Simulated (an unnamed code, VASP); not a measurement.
# ZnGa2Se4 (I-4) in two plane-wave programs, part 2 of 2

Aim: how closely do two programs agree when they are given the same cell, functional and k mesh? The cell is taken from a series of runs on this material, whose earlier steps may have relaxed, scaled, displaced or heated it; both programs get it as it stands.

VASP 6.6.1 and the unnamed code.

So far: Starting point; VASP: relaxation of cell and atoms, r2SCAN.

### 3. The unnamed code: relaxation of cell and atoms, r2SCAN

Level of this step: the unnamed code beside VASP: Kohn-Sham DFT, plane waves, r2SCAN (unnamed code).

The unnamed code runs on its PAW soft_1 files.

The same cell, functional, mesh and smearing now go to the unnamed code.

input.yaml

```yaml
crystal:
  lattice:
    - [-2.7807388, 2.7807388, 5.4766107]
    - [2.7807388, -2.7807388, 5.4766107]
    - [2.7807388, 2.7807388, -5.4766107]
  atoms:
    - { symbol: Zn, position: [0.5, 0.5, 0.0] }
    - { symbol: Ga, position: [0.25, 0.75, 0.5] }
    - { symbol: Ga, position: [0.0, 0.0, 0.0] }
    - { symbol: Se, position: [0.63212462, 0.12505718, 0.02155171] }
    - { symbol: Se, position: [0.87494282, 0.89649453, 0.50706744] }
    - { symbol: Se, position: [0.10350547, 0.61057291, 0.97844829] }
    - { symbol: Se, position: [0.38942709, 0.36787538, 0.49293256] }
basis:
  ecutwfc: 500
  xc_grid: 2
hamiltonian:
  xc: r2scan
  pseudopotentials: { kind: paw, paw: { folder: soft_1 } }
kpoints:
  mp_grid: { grid: [7, 7, 7] }
scf:
  occupations: { method: fermi_dirac, width: 0.01 }
  max_iter: 150
output:
  forces: true
  stress: true
relax:
  f_tol: 0.01
  max_steps: 60
  cell: {}
checkpoint:
  write: "../r2scan.run"
  compress: false
  write_wavefunctions: false
  write_every: 100000
```

Launch:

```bash
dft run input.yaml --threads 4 --pin off --max-ram 6594MiB --backend cpu --events-out ev --progress --plain --runs-dir out
```

Numbers of over 12 decimals in the logs are rounded to 6 here.

Output:

```text
Engine: dft, aarch64-unknown-linux-gnu
Pseudopotentials: kind: paw
Pseudopotential: Zn, paw, valence charge 12, recommended cutoff 500 eV (meta_gga), soft_1/Zn.paw
Pseudopotential: Ga, paw, valence charge 13, recommended cutoff 500 eV (meta_gga), soft_1/Ga.paw
Pseudopotential: Se, paw, valence charge 16, recommended cutoff 500 eV (meta_gga), soft_1/Se.paw
Functional definition: r2SCAN
  parameter k0 = 0.174
  parameter k1 = 0.065
  parameter a1 = 4.9479
  exchange = r2scan_x(k0 = k0, k1 = k1, a1 = a1)
  correlation = r2scan_c
Crystal: 7 atoms, lattice volume = 169.392 Å³
Basis set: ecut = 500 eV, 4283 PW (Γ), exchange–correlation on 100×100×100 points (8 copies of the dense FFT grid, shifted against one another)
Bands: 62, of which v1, the nominal top of the filled ones, is band 51 counted from 1 (50 counted from 0)
Symmetry: 4 space group operations
Space group: I-4 (ITA 82), of the structure as read, at distance tolerance 5.5e-5 Å
k-points: 52 of 343 (time reversal used)
Non-local potential: Zn, projectors of the file, l = 0: 2, l = 1: 2, l = 2: 3, l = 3: 1
Non-local potential: Ga, projectors of the file, l = 0: 2, l = 1: 2, l = 2: 3, l = 3: 1
Non-local potential: Se, projectors of the file, l = 0: 2, l = 1: 2, l = 2: 3, l = 3: 1
PAW form: soft (Blöchl's): semilocal exchange-correlation on the pseudo side does not see the compensation charge
PAW frozen core: Zn, regenerated for the run's functional (the file was generated under x = pbe(κ = 0.804, μ = 0.219515), c = pbe(β = 0.066725))
PAW frozen core: Ga, regenerated for the run's functional (the file was generated under x = pbe(κ = 0.804, μ = 0.219515), c = pbe(β = 0.066725))
PAW frozen core: Se, regenerated for the run's functional (the file was generated under x = pbe(κ = 0.804, μ = 0.219515), c = pbe(β = 0.066725))
PAW one-centre angular grid: Zn, 590 points (default); XC on 160 Gauss nodes
PAW one-centre angular grid: Ga, 590 points (default); XC on 160 Gauss nodes
PAW one-centre angular grid: Se, 590 points (default); XC on 160 Gauss nodes
Initial density: superposition of atomic densities (chi_scale 0.1, normalization cell, long waves kept (reshape's long-wave potential 0.04 eV rms))
Initial wavefunctions: pseudopotential atomic-orbital guess
Functional: x = r2scan, c = r2scan; τ floored in thin density (d = 2e-4 eV/Å³)
SCF iter   1: F=—  HF=-32825.396706 eV  |F-HF|=—  |Δ(HF+E_count)|=         —  Δρ=6.50e-2  dr2=4.30e0  dr2_τ=1.68e-2  ethr=3.10e-3  ⟨swp⟩=6.0  Hψ=12771  notcnv=0  defer=1
preconditioner: auto → Resta (q_TF=auto, 2.507 Å⁻¹)  ε∞=3.2  [insulator: Δε(μ)=1.726 eV  Ē_g=15.184 eV  σ=0.010 eV  W_gap=1.00  n_scr=36 (ndim 8)  ℏωp=22.5 eV  f_vac=0.025  D(μ)=0.00/eV (n_scr^D=0)  ε∞_Penn≈3.2]
SCF iter   2: F=—  HF=-32824.407409 eV  |F-HF|=—  |Δ(HF+E_count)|=   9.89e-1  Δρ=2.50e-2  dr2=6.24e-1  dr2_τ=6.48e-3  ethr=3.10e-3  ⟨swp⟩=2.9  Hψ=5869  notcnv=0  defer=226
SCF iter   3: F=—  HF=-32824.222537 eV  |F-HF|=—  |Δ(HF+E_count)|=   1.85e-1  Δρ=1.35e-2  dr2=1.95e-1  dr2_τ=2.09e-3  ethr=6.11e-4  ⟨swp⟩=2.2  Hψ=4985  notcnv=0  defer=132
automatic band count: iteration 3 solves 60 bands in place of 62: the levels show a gap, and the empty bands left out lie too high to hold charge; the band table lists the bands solved (type scf.n_extra_bands for more)
SCF iter   4: F=—  HF=-32824.175837 eV  |F-HF|=—  |Δ(HF+E_count)|=   4.67e-2  Δρ=4.11e-3  dr2=2.06e-2  dr2_τ=1.76e-4  ethr=1.91e-4  ⟨swp⟩=3.0  Hψ=5040  notcnv=0  defer=174
SCF iter   5: F=—  HF=-32824.185084 eV  |F-HF|=—  |Δ(HF+E_count)|=   9.25e-3  Δρ=2.12e-3  dr2=5.40e-3  dr2_τ=4.72e-5  ethr=2.02e-5  ⟨swp⟩=3.0  Hψ=5642  notcnv=0  defer=128
automatic band count: iteration 5 solves 59 bands in place of 60: the levels show a gap, and the empty bands left out lie too high to hold charge; the band table lists the bands solved (type scf.n_extra_bands for more)
SCF iter   6: F=—  HF=-32824.181542 eV  |F-HF|=—  |Δ(HF+E_count)|=   3.54e-3  Δρ=4.98e-4  dr2=3.75e-4  dr2_τ=6.06e-6  ethr=5.30e-6  ⟨swp⟩=2.2  Hψ=4870  notcnv=0  defer=128
SCF iter   7: F=—  HF=-32824.181643 eV  |F-HF|=—  |Δ(HF+E_count)|=   1.01e-4  Δρ=2.00e-4  dr2=5.33e-5  dr2_τ=8.63e-7  ethr=3.68e-7  ⟨swp⟩=2.0  Hψ=4635  notcnv=0  defer=128
SCF iter   8: F=—  HF=-32824.181653 eV  |F-HF|=—  |Δ(HF+E_count)|=   1.04e-5  Δρ=3.88e-5  dr2=1.75e-6  dr2_τ=5.40e-8  ethr=5.23e-8  ⟨swp⟩=3.0  Hψ=5592  notcnv=0  defer=128
SCF iter   9: F=—  HF=-32824.181653 eV  |F-HF|=—  |Δ(HF+E_count)|=   5.41e-8  Δρ=1.95e-5  dr2=4.90e-7  dr2_τ=1.04e-8  ethr=1.71e-9  ⟨swp⟩=2.0  Hψ=5592  notcnv=0  defer=128
SCF iter  10: F=-32824.181653 eV  HF=-32824.181653 eV  |F-HF|=2.09e-8  |Δ(HF+E_count)|=   1.36e-7  Δρ=5.52e-6  dr2=5.15e-8  dr2_τ=1.16e-9  ethr=9.80e-11  ⟨swp⟩=3.0  Hψ=12101  notcnv=0
SCF 1 converged in 10 iterations: F = -32824.181653 eV  dr2 = 5.15e-8
  greatest PAW one-centre occupation: 1.000 electrons in one spin orbital (limit 2), on the Se atom at site 4 (counted from 0), in its partial waves of l = 2
relax step   1: F+E_penalty+E_count = -32824.18165310 eV  Δ(F+E_penalty+E_count) = +0.000e0 eV  max|allowed force component| = 2.022e-2 eV/Å  Δτ_max = 0.0000 Å  P = -0.037 GPa  Ω = 169.392 Å³  (10 SCF iters, dr2 threshold 1.00e-7 eV, accepted)
[...]
relax step   2: F+E_penalty+E_count = -32824.18182967 eV  Δ(F+E_penalty+E_count) = -1.766e-4 eV  max|allowed force component| = 2.291e-3 eV/Å  Δτ_max = 0.0028 Å  P = -0.009 GPa  Ω = 169.422 Å³  energy of the carried Pulay correction = -5.929e-6 eV  (6 SCF iters, dr2 threshold 2.56e-8 eV, accepted)
[...]
relax step   3: F+E_penalty+E_count = -32824.18183638 eV  Δ(F+E_penalty+E_count) = -6.712e-6 eV  max|allowed force component| = 2.291e-3 eV/Å  Δτ_max = 0.0000 Å  P = -0.009 GPa  Ω = 169.422 Å³  stress off target by 2.60e-2 GPa  SCF on the basis re-selected at this cell (its energy is not comparable with the rows above)  (5 SCF iters)
basis re-selected at this cell: Δ(F+E_penalty+E_count) = -6.712e-6 eV, ΔP = +0.000 GPa vs the last step (what re-selecting the basis moved, of the pressure what is left beyond the Pulay correction that the steps carried, after the strain that the cell walked since its last selection, with what the two solves' SCF thresholds leave and, on support functions, any second-order correction that the steps lacked; it is no m [...]
SCF converged after 5 iterations
Free energy (F): -32824.181836 eV
Harris-Foulkes:  -32824.181836 eV  (|F-HF|=2.11e-10)
Internal energy: -32824.181836 eV  (E = F + TS)
E sigma→0 (E₀):  -32824.181836 eV
Fermi energy:    7.062252 eV
--- Per-component energies (eV) ---
  E_band       = -1815.922472
  E_kinetic    = 810.799020
  E_local      = -16371.112930  (includes V_loc(G=0)·N_el)
  E_nonlocal   = -770.409341
  E_hartree    = 8563.267577
  E_xc         = -506.923271
  E_vxc        = -553.285790  (∫ρ·V_xc dr)
  E_paw        = -14499.614976  (= ΣΔE_a)
  E_vpaw       = -2086.359219  (= ΣTr[D̂ρ^β])
  E_aug_tail   = 0.000119  (compensation charges beyond the density's cutoff)
  E_vtau       = 27.910719  (kinetic-family band-sum trace: ∫τ·v_τ [+ j·A + Jᵃ·Aᵃ] dr)
  E_ewald      = -10041.640246
  E_core_change = -8.547788  (= ΣΔE_core)
  E_smearing   = -0.000000  (= −TS)
  E_closure    = -0.000000  (closes the sum)
  Σ components = -32824.181836   (vs F -32824.181836, Δ=0.00e0)
--- Forces (eV/Å), atoms counted from 1 ---
  atom   1  Zn     0.00000000    -0.00000000    -0.00000000
  atom   2  Ga    -0.00000000    -0.00000000     0.00000000
  atom   3  Ga    -0.00000000    -0.00000000     0.00000000
  atom   4  Se    -0.00109476    -0.00143794    -0.00229102
  atom   5  Se    -0.00143794     0.00109476     0.00229102
  atom   6  Se     0.00109476     0.00143794    -0.00229102
  atom   7  Se     0.00143794    -0.00109476     0.00229102
  max |Σ_I F_I| component: 9.11e-18 eV/Å
--- Stress (GPa, compression-positive) ---
       -0.001176       0.000000      -0.000000
       -0.000000      -0.001176       0.000000
       -0.000000       0.000000      -0.026001
  P = ⅓ Tr σ = -0.0095 GPa (-0.095 kbar)
--- Relaxed structure (2 steps of the walk, 2 accepted, 1 SCFs on fresh bases) ---
  F+E_penalty+E_count = -32824.18183638 eV   max|allowed force component| = 2.291e-3 eV/Å   (the final SCF, on the basis selected at the relaxed cell)
  cell:  # Å, volume = 169.4218 Å³
    - [-2.782565, 2.782565, 5.470394]
    - [2.782565, -2.782565, 5.470394]
    - [2.782565, 2.782565, -5.470394]
  atoms:
    - { symbol: Zn, position: [0.5, 0.5, 0] }
    - { symbol: Ga, position: [0.25, 0.75, 0.500000] }
    - { symbol: Ga, position: [0, 0, 0] }
    - { symbol: Se, position: [0.631636, 0.124805, 0.020893] }
    - { symbol: Se, position: [0.875195, 0.896088, 0.506831] }
    - { symbol: Se, position: [0.103912, 0.610743, 0.979107] }
    - { symbol: Se, position: [0.389257, 0.368364, 0.493169] }
```

The job ended after 78 s (4 threads of Arm Neoverse V1, shared host; peak memory 1 GiB).

### 4. Comparison

Known differences besides the potentials themselves: VASP keeps PBE cores, the unnamed code makes them for the functional; the data sets hold 102 valence electrons in the unnamed code (on its PAW soft_1 files) and 62 in VASP; the cutoff is 500 eV in the unnamed code and 550 eV in VASP; the unnamed code adds a Pulay correction to the stress that steers its cell, VASP none. Total energies have different zeros and are not compared.

The two programs side by side:

```
                                         quantity  unnamed   VASP  difference
                                      volume (Å³)  169.42  169.58     -0.09 %
edge a after relaxation, in the typed setting (Å)   6.739   6.741     -0.04 %
```

### 5. Summary of results

```json
{
 "difference in volume (relaxation of cell and atoms, r2SCAN)": "-0.091 %"
}
```

In words: The difference in volume is -0.091 % (relaxation of cell and atoms, r2SCAN), within the 1.2 % picked in this series as the mark of a large difference, as far as the stopping tolerances let one tell. The data sets hold unlike numbers of valence electrons (102 in the unnamed code and 62 in VASP), so part of the differences may come from the potentials. Such differences can come from data sets, numerical settings and the points named under the comparisons, not from the functional's error against experiment.

[Lines on the potential files, build, host, timing and source positions are cut from VASP's logs without a mark.]

[Logs are printed without paths, hosts, clocks, repeated set-up lines and the standing remarks that a program may print on its own settings, such as how far it seeks lower states.]

[Hosts, paths, dates, database ids (printed as entryN), source tags and the programs' standing remarks are cut or masked in the printed files.]

[VASP runs that did not converge can be left out without a line of their own.]
